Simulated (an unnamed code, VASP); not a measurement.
# HfO2 in two plane-wave programs, part 2 of 3

Wanted: the spread between two codes on one cell, functional and k mesh. The cell is taken from a series of runs on this material, whose earlier steps may have relaxed, scaled, displaced or heated it; both programs get it as it stands.

VASP 6.6.1 and the unnamed code.

So far: Starting point; the unnamed code: zone-centre phonons, PBEsol, pair 1.

## Step 3: VASP: zone-centre phonons, PBEsol, pair 1

Level of this step: PBEsol; plane waves and PAW (O, Hf_pv) (VASP).

The same cell, functional and mesh now go to VASP, with its own data sets.

Lines of VASP's logs that name or quote its potential files are left out.

File INCAR:

```
SYSTEM = HfO2
PREC = Accurate
ENCUT = 600
EDIFF = 1E-08
NELM = 120
ISMEAR = 0
SIGMA = 0.01
LREAL = .FALSE.
ALGO = Normal
GGA = PS
NBANDS = 17
LASPH = .TRUE.
LORBIT = 11
LWAVE = .FALSE.
LCHARG = .FALSE.
ISIF = 2
IBRION = 8
LEPSILON = .TRUE.
GGA_COMPAT = .FALSE.
EFERMI = MIDGAP
KPAR = 2
```

File POSCAR:

```
HfO2
1.0
    0.0000000000      2.4352098971      2.4352098971
    2.4352098971      0.0000000000      2.4352098971
    2.4352098971      2.4352098971      0.0000000000
O Hf
2 1
Direct
    0.2500000000      0.2500000000      0.2500000000
    0.7500000000      0.7500000000      0.7500000000
    0.0000000000      0.0000000000      0.0000000000
```

File KPOINTS:

```
Automatic mesh
0
Gamma
8 8 8
0 0 0
```

PAW data sets: O and Hf_pv (PBE family, release 64).

Started as:

```bash
> mpirun -np 2 vasp_std
```

Log:

```text
[banner, memory and clock lines left out]
running    2 mpi-ranks, on    1 nodes
 distrk:  each k-point on    1 cores,    2 groups
 distr:  one band on    1 cores,    1 groups

 POSCAR found type information on POSCAR O Hf
 POSCAR found :  2 types and       3 ions
|                                                                             |
|               ----> ADVICE to this user running VASP <----                  |
|                                                                             |
|     You enforced a specific xc type in the INCAR file but a different       |
|     [... a line on the potential file left out ...]
|     I HOPE YOU KNOW WHAT YOU ARE DOING!                                     |
|                                                                             |

 LDA part: xc-table for (Slater+PW92), standard interpolation
 POSCAR, INCAR and KPOINTS ok, starting setup
 FFT: planning ... GRIDC
 FFT: planning ... GRID_SOFT
 FFT: planning ... GRID
 WAVECAR not read
 entering main loop
       N       E                     dE             d eps       ncg     rms          rms(c)
DAV:   1     0.105242283327E+03    0.10524E+03   -0.14294E+04   986   0.147E+03
DAV:   2    -0.325228069557E+02   -0.13777E+03   -0.13448E+03  1301   0.321E+02
DAV:   3    -0.364980036181E+02   -0.39752E+01   -0.39679E+01  1124   0.501E+01
DAV:   4    -0.365189388518E+02   -0.20935E-01   -0.20932E-01  1269   0.401E+00
DAV:   5    -0.365190562399E+02   -0.11739E-03   -0.11739E-03  1157   0.279E-01    0.637E+01
DAV:   6    -0.315211443761E+02    0.49979E+01   -0.18966E+01   998   0.333E+01    0.510E+01
DAV:   7    -0.314290914402E+02    0.92053E-01   -0.57981E-01  1169   0.680E+00    0.303E+01
DAV:   8    -0.314080210578E+02    0.21070E-01   -0.10219E-01  1028   0.330E+00    0.630E+00
DAV:   9    -0.314003936692E+02    0.76274E-02   -0.26512E-02  1062   0.139E+00    0.228E+00
DAV:  10    -0.314002308315E+02    0.16284E-03   -0.22347E-03  1138   0.390E-01    0.973E-02
DAV:  11    -0.314002317248E+02   -0.89331E-06   -0.12163E-04  1186   0.971E-02    0.124E-01
DAV:  12    -0.314002336578E+02   -0.19330E-05   -0.16146E-05  1111   0.308E-02    0.294E-02
DAV:  13    -0.314002339749E+02   -0.31708E-06   -0.71617E-07  1206   0.739E-03    0.440E-03
DAV:  14    -0.314002340197E+02   -0.44805E-07   -0.27361E-08  1090   0.130E-03    0.124E-03
DAV:  15    -0.314002340271E+02   -0.73542E-08   -0.86939E-09   739   0.740E-04
   1 F= -.31400234E+02 E0= -.31400234E+02  d E =0.000000E+00
 Linear response reoptimize wavefunctions to high precision
DAV:   1    -0.314002340271E+02   -0.37289E-10   -0.60176E-10   635   0.220E-04
 Linear response G [H, r] |phi>, progress :
  Direction:   1
       N       E                     dE             d eps       ncg     rms
RMM:   1    -0.937843401065E+02   -0.93784E+02    0.78452E+02  1456   0.192E+02
RMM:   2    -0.899027066424E+02    0.38816E+01   -0.20203E+01  1598   0.308E+01
RMM:   3    -0.899335574204E+02   -0.30851E-01   -0.89953E-01  1963   0.397E+00
RMM:   4    -0.899395186901E+02   -0.59613E-02   -0.61287E-02  2030   0.809E-01
RMM:   5    -0.899401508178E+02   -0.63213E-03   -0.40051E-03  2043   0.184E-01
RMM:   6    -0.899401945735E+02   -0.43756E-04   -0.39558E-04  2026   0.487E-02
RMM:   7    -0.899401978249E+02   -0.32514E-05   -0.93833E-05  2016   0.154E-02
RMM:   8    -0.899401978638E+02   -0.38916E-07    0.12339E-05  1835   0.570E-03
RMM:   9    -0.899401971007E+02    0.76306E-06    0.46232E-04  1746   0.309E-03
RMM:  10    -0.899401975731E+02   -0.47239E-06    0.12679E-04  1655   0.230E-03
RMM:  11    -0.899401976714E+02   -0.98241E-07    0.57092E-05  1452   0.206E-03
RMM:  12    -0.899401977220E+02   -0.50592E-07    0.17774E-04  1314   0.198E-03
RMM:  13    -0.899401976900E+02    0.31969E-07    0.97335E-05  1228   0.195E-03
RMM:  14    -0.899401977933E+02   -0.10333E-06    0.18369E-04  1213   0.195E-03
 Linear response G [H, r] |phi>, progress :
  Direction:   2
       N       E                     dE             d eps       ncg     rms
RMM:   1    -0.896609271151E+02   -0.89661E+02    0.84112E+02  1459   0.192E+02
RMM:   2    -0.860635968941E+02    0.35973E+01   -0.20525E+01  1601   0.313E+01
RMM:   3    -0.860798230752E+02   -0.16226E-01   -0.75702E-01  1970   0.389E+00
RMM:   4    -0.860842968797E+02   -0.44738E-02   -0.42854E-02  2014   0.784E-01
RMM:   5    -0.860847336740E+02   -0.43679E-03   -0.40944E-03  2036   0.192E-01
RMM:   6    -0.860847604379E+02   -0.26764E-04   -0.44193E-04  2014   0.508E-02
RMM:   7    -0.860847609944E+02   -0.55655E-06   -0.87879E-05  1995   0.150E-02
RMM:   8    -0.860847611535E+02   -0.15906E-06   -0.10050E-04  1821   0.557E-03
RMM:   9    -0.860847611980E+02   -0.44575E-07    0.16757E-05  1732   0.302E-03
RMM:  10    -0.860847612638E+02   -0.65735E-07    0.57088E-05  1648   0.231E-03
[...]
RMM:   5    -0.365966185465E+00   -0.60235E-06   -0.15683E-06  1697   0.250E-03
RMM:   6    -0.365966255600E+00   -0.70135E-07   -0.18969E-07  1495   0.645E-04
RMM:   7    -0.365966259680E+00   -0.40798E-08   -0.11095E-07  1201   0.248E-04
RMM:   8    -0.365966260200E+00   -0.52060E-09   -0.99935E-08  1120   0.144E-04
 change of polarisation eV/A/(eV/A) component  1 :     0.732     0.011    -0.013
 dielectric tensor                  component  1 :     5.586     0.071    -0.082
[...]
RMM:   7    -0.360954190193E+00   -0.10709E-03   -0.14357E-06  3417   0.830E-03    0.826E-03
RMM:   8    -0.360973381926E+00   -0.19192E-04   -0.15316E-07  3680   0.226E-03    0.166E-03
RMM:   9    -0.360979206721E+00   -0.58248E-05   -0.66257E-08  3615   0.536E-04    0.312E-04
RMM:  10    -0.360980275632E+00   -0.10689E-05   -0.55294E-08  3141   0.181E-04    0.260E-05
RMM:  11    -0.360980135606E+00    0.14003E-06   -0.47979E-08  2020   0.866E-05    0.749E-06
 change of polarisation eV/A/(eV/A) component  1 :     0.685     0.010    -0.001
 dielectric tensor                  component  1 :     5.291     0.063    -0.007
 Linear response to external field, progress :
  Direction:   2
       N       E                     dE             d eps       ncg     rms          rms(c)
RMM:   1    -0.348416697307E+00   -0.34842E+00   -0.13638E+00  4093   0.371E+00
RMM:   2    -0.355247012147E+00   -0.68303E-02   -0.97756E-03  3232   0.622E-01    0.163E+00
RMM:   3    -0.348584268233E+00    0.66627E-02   -0.59954E-03  3118   0.577E-01    0.836E-01
RMM:   4    -0.357218827970E+00   -0.86346E-02   -0.67591E-03  3332   0.611E-01    0.163E-01
RMM:   5    -0.359768614203E+00   -0.25498E-02   -0.19810E-04  3260   0.110E-01    0.654E-02
RMM:   6    -0.360847336189E+00   -0.10787E-02   -0.12084E-05  3542   0.292E-02    0.303E-02
RMM:   7    -0.360954381085E+00   -0.10704E-03   -0.14752E-06  3402   0.839E-03    0.830E-03
RMM:   8    -0.360973448514E+00   -0.19067E-04   -0.17523E-07  3689   0.228E-03    0.173E-03
RMM:   9    -0.360979277086E+00   -0.58286E-05   -0.85616E-08  3620   0.536E-04    0.329E-04
RMM:  10    -0.360980368436E+00   -0.10914E-05   -0.57294E-08  3116   0.182E-04    0.229E-05
RMM:  11    -0.360980216894E+00    0.15154E-06   -0.11304E-07  1996   0.902E-05    0.959E-06
 change of polarisation eV/A/(eV/A) component  2 :     0.009     0.685    -0.002
 dielectric tensor                  component  2 :     0.057     5.291    -0.013
 Linear response to external field, progress :
  Direction:   3
       N       E                     dE             d eps       ncg     rms          rms(c)
RMM:   1    -0.348399170765E+00   -0.34840E+00   -0.13636E+00  4088   0.371E+00
RMM:   2    -0.355245899216E+00   -0.68467E-02   -0.98437E-03  3233   0.623E-01    0.163E+00
RMM:   3    -0.348583570538E+00    0.66623E-02   -0.59931E-03  3121   0.577E-01    0.836E-01
RMM:   4    -0.357220388872E+00   -0.86368E-02   -0.67572E-03  3329   0.611E-01    0.163E-01
RMM:   5    -0.359763932265E+00   -0.25435E-02   -0.19769E-04  3263   0.110E-01    0.656E-02
RMM:   6    -0.360847152215E+00   -0.10832E-02   -0.12131E-05  3537   0.293E-02    0.302E-02
RMM:   7    -0.360954178318E+00   -0.10703E-03   -0.14594E-06  3406   0.831E-03    0.832E-03
RMM:   8    -0.360973421192E+00   -0.19243E-04   -0.17477E-07  3676   0.227E-03    0.170E-03
RMM:   9    -0.360979258030E+00   -0.58368E-05   -0.87886E-08  3619   0.539E-04    0.318E-04
RMM:  10    -0.360980324698E+00   -0.10667E-05   -0.76885E-08  3149   0.184E-04    0.256E-05
RMM:  11    -0.360980184046E+00    0.14065E-06   -0.60356E-08  1992   0.897E-05    0.832E-06
 change of polarisation eV/A/(eV/A) component  3 :     0.002     0.008     0.685
 dielectric tensor                  component  3 :     0.011     0.049     5.291
 Linear response DOF=           2
 Linear response progress:
  Degree of freedom:   1/  2
       N       E                     dE             d eps       ncg     rms          rms(c)
RMM:   1    -0.375068791217E+00   -0.37507E+00    0.23595E-01  7024   0.387E+00
RMM:   2    -0.363371259191E+00    0.11698E-01   -0.10271E-02  5071   0.686E-01    0.896E-01
RMM:   3    -0.364814402463E+00   -0.14431E-02   -0.93934E-04  4710   0.195E-01    0.533E-01
RMM:   4    -0.367275879699E+00   -0.24615E-02   -0.84512E-04  4799   0.195E-01    0.543E-02
RMM:   5    -0.367011519122E+00    0.26436E-03   -0.39345E-05  5447   0.379E-02    0.304E-02
RMM:   6    -0.366961147199E+00    0.50372E-04   -0.17286E-06  5762   0.700E-03    0.271E-02
RMM:   7    -0.366955226000E+00    0.59212E-05   -0.14943E-07  5702   0.204E-03    0.921E-03
RMM:   8    -0.366955079147E+00    0.14685E-06   -0.53423E-08  5645   0.153E-03    0.333E-03
RMM:   9    -0.366957395546E+00   -0.23164E-05   -0.36708E-08  5783   0.340E-04    0.311E-04
RMM:  10    -0.366957544919E+00   -0.14937E-06   -0.26449E-08  6077   0.142E-04    0.435E-04
RMM:  11    -0.366957344049E+00    0.20087E-06    0.19295E-08  6325   0.928E-05    0.151E-04
RMM:  12    -0.366957337166E+00    0.68830E-08   -0.32044E-08  6089   0.754E-05    0.193E-05
 first order change of Fermi-energy   0.32219E-04
 force on displaced ion       1 direction 1 : -16.346   0.000   0.000
 Born effective charge ion    1 direction 1 :  -2.785   0.000   0.000
 Linear response progress:
  Degree of freedom:   2/  2
       N       E                     dE             d eps       ncg     rms          rms(c)
RMM:   1    -0.231896966935E+00   -0.23190E+00    0.23370E+00  2495   0.971E+00
RMM:   2    -0.221853056329E+00    0.10044E-01   -0.28562E-02  3021   0.116E+00    0.102E+00
RMM:   3    -0.221039438561E+00    0.81362E-03   -0.10406E-03  3669   0.156E-01    0.548E-01
RMM:   4    -0.220354023926E+00    0.68541E-03   -0.11339E-04  3859   0.668E-02    0.219E-01
RMM:   5    -0.220024301418E+00    0.32972E-03   -0.17215E-05  3972   0.301E-02    0.227E-02
RMM:   6    -0.220037505641E+00   -0.13204E-04   -0.26829E-06  3996   0.935E-03    0.171E-02
RMM:   7    -0.220038682351E+00   -0.11767E-05   -0.61878E-07  4301   0.211E-03    0.121E-02
RMM:   8    -0.220034488017E+00    0.41943E-05   -0.44521E-06  3875   0.103E-03    0.112E-04
RMM:   9    -0.220034033756E+00    0.45426E-06   -0.23852E-06  4454   0.376E-04    0.728E-05
RMM:  10    -0.220034343948E+00   -0.31019E-06   -0.15567E-06  4124   0.157E-04    0.189E-05
RMM:  11    -0.220034396869E+00   -0.52921E-07   -0.86598E-07  4405   0.851E-05    0.125E-05
RMM:  12    -0.220034429390E+00   -0.32521E-07   -0.48257E-07  4286   0.635E-05    0.317E-05
RMM:  13    -0.220034432070E+00   -0.26807E-08   -0.23310E-07  3896   0.537E-05    0.270E-05
RMM:  14    -0.220034433000E+00   -0.92966E-09   -0.11324E-07  3213   0.497E-05    0.234E-05
RMM:  15    -0.220034435045E+00   -0.20456E-08   -0.39343E-08  3017   0.481E-05    0.491E-06
 first order change of Fermi-energy   0.10040E-03
 force on displaced ion       3 direction 1 : -11.571   0.000   0.000
 Born effective charge ion    3 direction 1 :   5.570   0.000   0.000
 Born effective charges drift removed
 Linear response finished
```

Hardware: 2 MPI ranks of AMD EPYC 9R45 (Zen 5), shared host.

From OUTCAR (step 3):

```text
ion  position               nearest neighbor table
   1  0.250  0.250  0.250-   3 2.11   3 2.11   3 2.11   3 2.11
   2  0.750  0.750  0.750-   3 2.11   3 2.11   3 2.11   3 2.11
   3  0.000  0.000  0.000-   2 2.11   2 2.11   2 2.11   1 2.11   2 2.11   1 2.11   1 2.11   1 2.11

  LATTYP: Found a face centered cubic cell.
 ALAT       =     4.8704197942

 Subroutine GETGRP returns: Found 48 space group operations
 (whereof 48 operations were pure point group operations)

The static configuration has the point symmetry O_h .

 Found     29 irreducible k-points:

   k-points           NKPTS =     29   k-points in BZ     NKDIM =     29   number of bands    NBANDS=     17

   dimension x,y,z NGX =    28 NGY =   28 NGZ =   28
   dimension x,y,z NGXF=    56 NGYF=   56 NGZF=   56

   ENCUT  =  600.0 eV  44.10 Ry    6.64 a.u.   6.88  6.88  6.88*2*pi/ulx,y,z

   NELECT =      22.0000    total number of electrons

 k-points in reciprocal lattice and weights: Automatic mesh
   0.00000000  0.00000000  0.00000000       0.002
   0.12500000  0.00000000  0.00000000       0.016
   0.25000000  0.00000000  0.00000000       0.016
   0.37500000  0.00000000  0.00000000       0.016
   0.50000000  0.00000000  0.00000000       0.008
   0.12500000  0.12500000  0.00000000       0.012
   0.25000000  0.12500000  0.00000000       0.047
   0.37500000  0.12500000  0.00000000       0.047
   0.50000000  0.12500000  0.00000000       0.047
[...]
-0.37500000  0.50000000  0.12500000       0.023
  -0.25000000  0.50000000  0.25000000       0.012

 average (electrostatic) potential at core
       1 -68.6298       2 -68.6298       3 -35.3441

  Total        5.3666971      5.3666971      5.3666971      0.0000000      0.0000000      0.0000000
  in kB      297.6997486    297.6997486    297.6997486      0.0000000      0.0000000      0.0000000
  external PRESSURE =     297.6997486 kB  Pullay stress =       0.0000000 kB

  energy-cutoff  :      600.00
  volume of cell :       28.88
      direct lattice vectors                 reciprocal lattice vectors
     0.000000000  2.435209897  2.435209897    -0.205321110  0.205321110  0.205321110
     2.435209897  0.000000000  2.435209897     0.205321110 -0.205321110  0.205321110
     2.435209897  2.435209897  0.000000000     0.205321110  0.205321110 -0.205321110

 POSITION                                       TOTAL-FORCE (eV/Angst)
 -----------------------------------------------------------------------------------
      1.21760      1.21760      1.21760        -0.000000     -0.000000      0.000000
      3.65281      3.65281      3.65281         0.000000      0.000000     -0.000000
      0.00000      0.00000      0.00000         0.000000     -0.000000     -0.000000
 -----------------------------------------------------------------------------------
    total drift:                                0.000000      0.000000      0.000000

 MACROSCOPIC STATIC DIELECTRIC TENSOR (including local field effects in DFT)
 ------------------------------------------------------
           5.290589     0.000000    -0.000000
           0.000000     5.290589    -0.000000
           0.000000     0.000000     5.290589
 ------------------------------------------------------

 PIEZOELECTRIC TENSOR (including local field effects)  for field in x, y, z        (C/m^2)
          XX          YY          ZZ          XY          YZ          ZX
  --------------------------------------------------------------------------------
  x     0.00000     0.00000     0.00000     0.00000     0.00000     0.00000
  y     0.00000     0.00000     0.00000     0.00000     0.00000     0.00000
  z     0.00000     0.00000     0.00000     0.00000     0.00000     0.00000

 BORN EFFECTIVE CHARGES (including local field effects) (in |e|, cummulative output)
 ---------------------------------------------------------------------------------
 ion    1
    1    -2.78499     0.00000     0.00000
    2     0.00000    -2.78499     0.00000
    3     0.00000     0.00000    -2.78499
 ion    2
    1    -2.78499     0.00000     0.00000
    2     0.00000    -2.78499     0.00000
    3     0.00000     0.00000    -2.78499
 ion    3
    1     5.56999     0.00000     0.00000
    2     0.00000     5.56999     0.00000
    3     0.00000     0.00000     5.56999

 Eigenvectors and eigenvalues of the dynamical matrix
 ----------------------------------------------------

   1 f  =   20.272371 THz   127.375061 2PiTHz  676.213494 cm-1    83.839750 meV
             X         Y         Z           dx          dy          dz
      1.217605  1.217605  1.217605    -0.000000    0.000000   -0.707107
      3.652815  3.652815  3.652815    -0.000000    0.000000    0.707107
      0.000000  0.000000  0.000000     0.000000   -0.000000    0.000000

   2 f  =   20.272371 THz   127.375061 2PiTHz  676.213494 cm-1    83.839750 meV
             X         Y         Z           dx          dy          dz
      1.217605  1.217605  1.217605    -0.000000    0.707107   -0.000000
      3.652815  3.652815  3.652815     0.000000   -0.707107    0.000000
      0.000000  0.000000  0.000000    -0.000000   -0.000000    0.000000

   3 f  =   20.272371 THz   127.375061 2PiTHz  676.213494 cm-1    83.839750 meV
             X         Y         Z           dx          dy          dz
      1.217605  1.217605  1.217605     0.707107    0.000000   -0.000000
      3.652815  3.652815  3.652815    -0.707107   -0.000000    0.000000
      0.000000  0.000000  0.000000     0.000000    0.000000    0.000000

   4 f  =   10.209991 THz    64.151263 2PiTHz  340.568626 cm-1    42.225109 meV
             X         Y         Z           dx          dy          dz
      1.217605  1.217605  1.217605    -0.639412   -0.123126    0.000000
      3.652815  3.652815  3.652815    -0.639412   -0.123126   -0.000000
      0.000000  0.000000  0.000000     0.382820    0.073716    0.000000

   5 f  =   10.209991 THz    64.151263 2PiTHz  340.568626 cm-1    42.225109 meV
             X         Y         Z           dx          dy          dz
      1.217605  1.217605  1.217605    -0.000000    0.000000   -0.651158
      3.652815  3.652815  3.652815    -0.000000    0.000000   -0.651158
      0.000000  0.000000  0.000000    -0.000000    0.000000    0.389853

   6 f  =   10.209991 THz    64.151263 2PiTHz  340.568626 cm-1    42.225109 meV
             X         Y         Z           dx          dy          dz
      1.217605  1.217605  1.217605    -0.123126    0.639412    0.000000
      3.652815  3.652815  3.652815    -0.123126    0.639412   -0.000000
      0.000000  0.000000  0.000000     0.073716   -0.382820    0.000000

   7 f/i=    0.000578 THz     0.003632 2PiTHz    0.019280 cm-1     0.002390 meV
             X         Y         Z           dx          dy          dz
      1.217605  1.217605  1.217605    -0.060535    0.264736   -0.047359
      3.652815  3.652815  3.652815    -0.060535    0.264736   -0.047359
      0.000000  0.000000  0.000000    -0.202219    0.884360   -0.158204

   8 f/i=    0.000578 THz     0.003632 2PiTHz    0.019280 cm-1     0.002390 meV
             X         Y         Z           dx          dy          dz
      1.217605  1.217605  1.217605    -0.011009    0.046064    0.271569
      3.652815  3.652815  3.652815    -0.011009    0.046064    0.271569
      0.000000  0.000000  0.000000    -0.036777    0.153878    0.907184

   9 f/i=    0.000578 THz     0.003632 2PiTHz    0.019280 cm-1     0.002390 meV
             X         Y         Z           dx          dy          dz
      1.217605  1.217605  1.217605    -0.268714   -0.061526   -0.000457
      3.652815  3.652815  3.652815    -0.268714   -0.061526   -0.000457
      0.000000  0.000000  0.000000    -0.897646   -0.205531   -0.001528

 MACROSCOPIC STATIC DIELECTRIC TENSOR IONIC CONTRIBUTION
 ------------------------------------------------------
          16.796714     0.000000     0.000000
           0.000000    16.796714    -0.000000
           0.000000    -0.000000    16.796714
 ------------------------------------------------------

 ELASTIC MODULI CONTR FROM IONIC RELAXATION (kBar)
 Direction    XX          YY          ZZ          XY          YZ          ZX
 --------------------------------------------------------------------------------
 XX          -0.0000      0.0000     -0.0000     -0.0000     -0.0000     -0.0000
 YY           0.0000     -0.0000     -0.0000     -0.0000      0.0000      0.0000
 ZZ          -0.0000     -0.0000     -0.0000     -0.0000     -0.0000      0.0000
 XY          -0.0000     -0.0000     -0.0000   -811.4817     -0.0000      0.0000
 YZ          -0.0000      0.0000     -0.0000     -0.0000   -811.4817     -0.0000
 ZX          -0.0000      0.0000      0.0000      0.0000     -0.0000   -811.4817
 --------------------------------------------------------------------------------

 PIEZOELECTRIC TENSOR IONIC CONTR  for field in x, y, z        (C/m^2)
          XX          YY          ZZ          XY          YZ          ZX
  --------------------------------------------------------------------------------
  x    -0.00000     0.00000    -0.00000    -0.00000    -0.00000    -0.00000
  y    -0.00000     0.00000     0.00000     0.00000    -0.00000     0.00000
  z     0.00000     0.00000     0.00000     0.00000     0.00000    -0.00000
```

Energies printed during the response cycles are not total energies of the cell. Harder data sets than Hf_pv exist (the GW ones), and pressures, volumes and forces can shift noticeably with them.

(Part 2 of 3 ends here.)

[Lines on the potential files, build, host, timing and source positions are cut from VASP's logs without a mark.]

[Logs are printed without paths, hosts, clocks, repeated set-up lines and the standing remarks that a program may print on its own settings, such as how far it seeks lower states.]

[Hosts, paths, dates, database ids (printed as entryN), source tags and the programs' standing remarks are cut or masked in the printed files.]

[VASP runs that did not converge can be left out without a line of their own.]
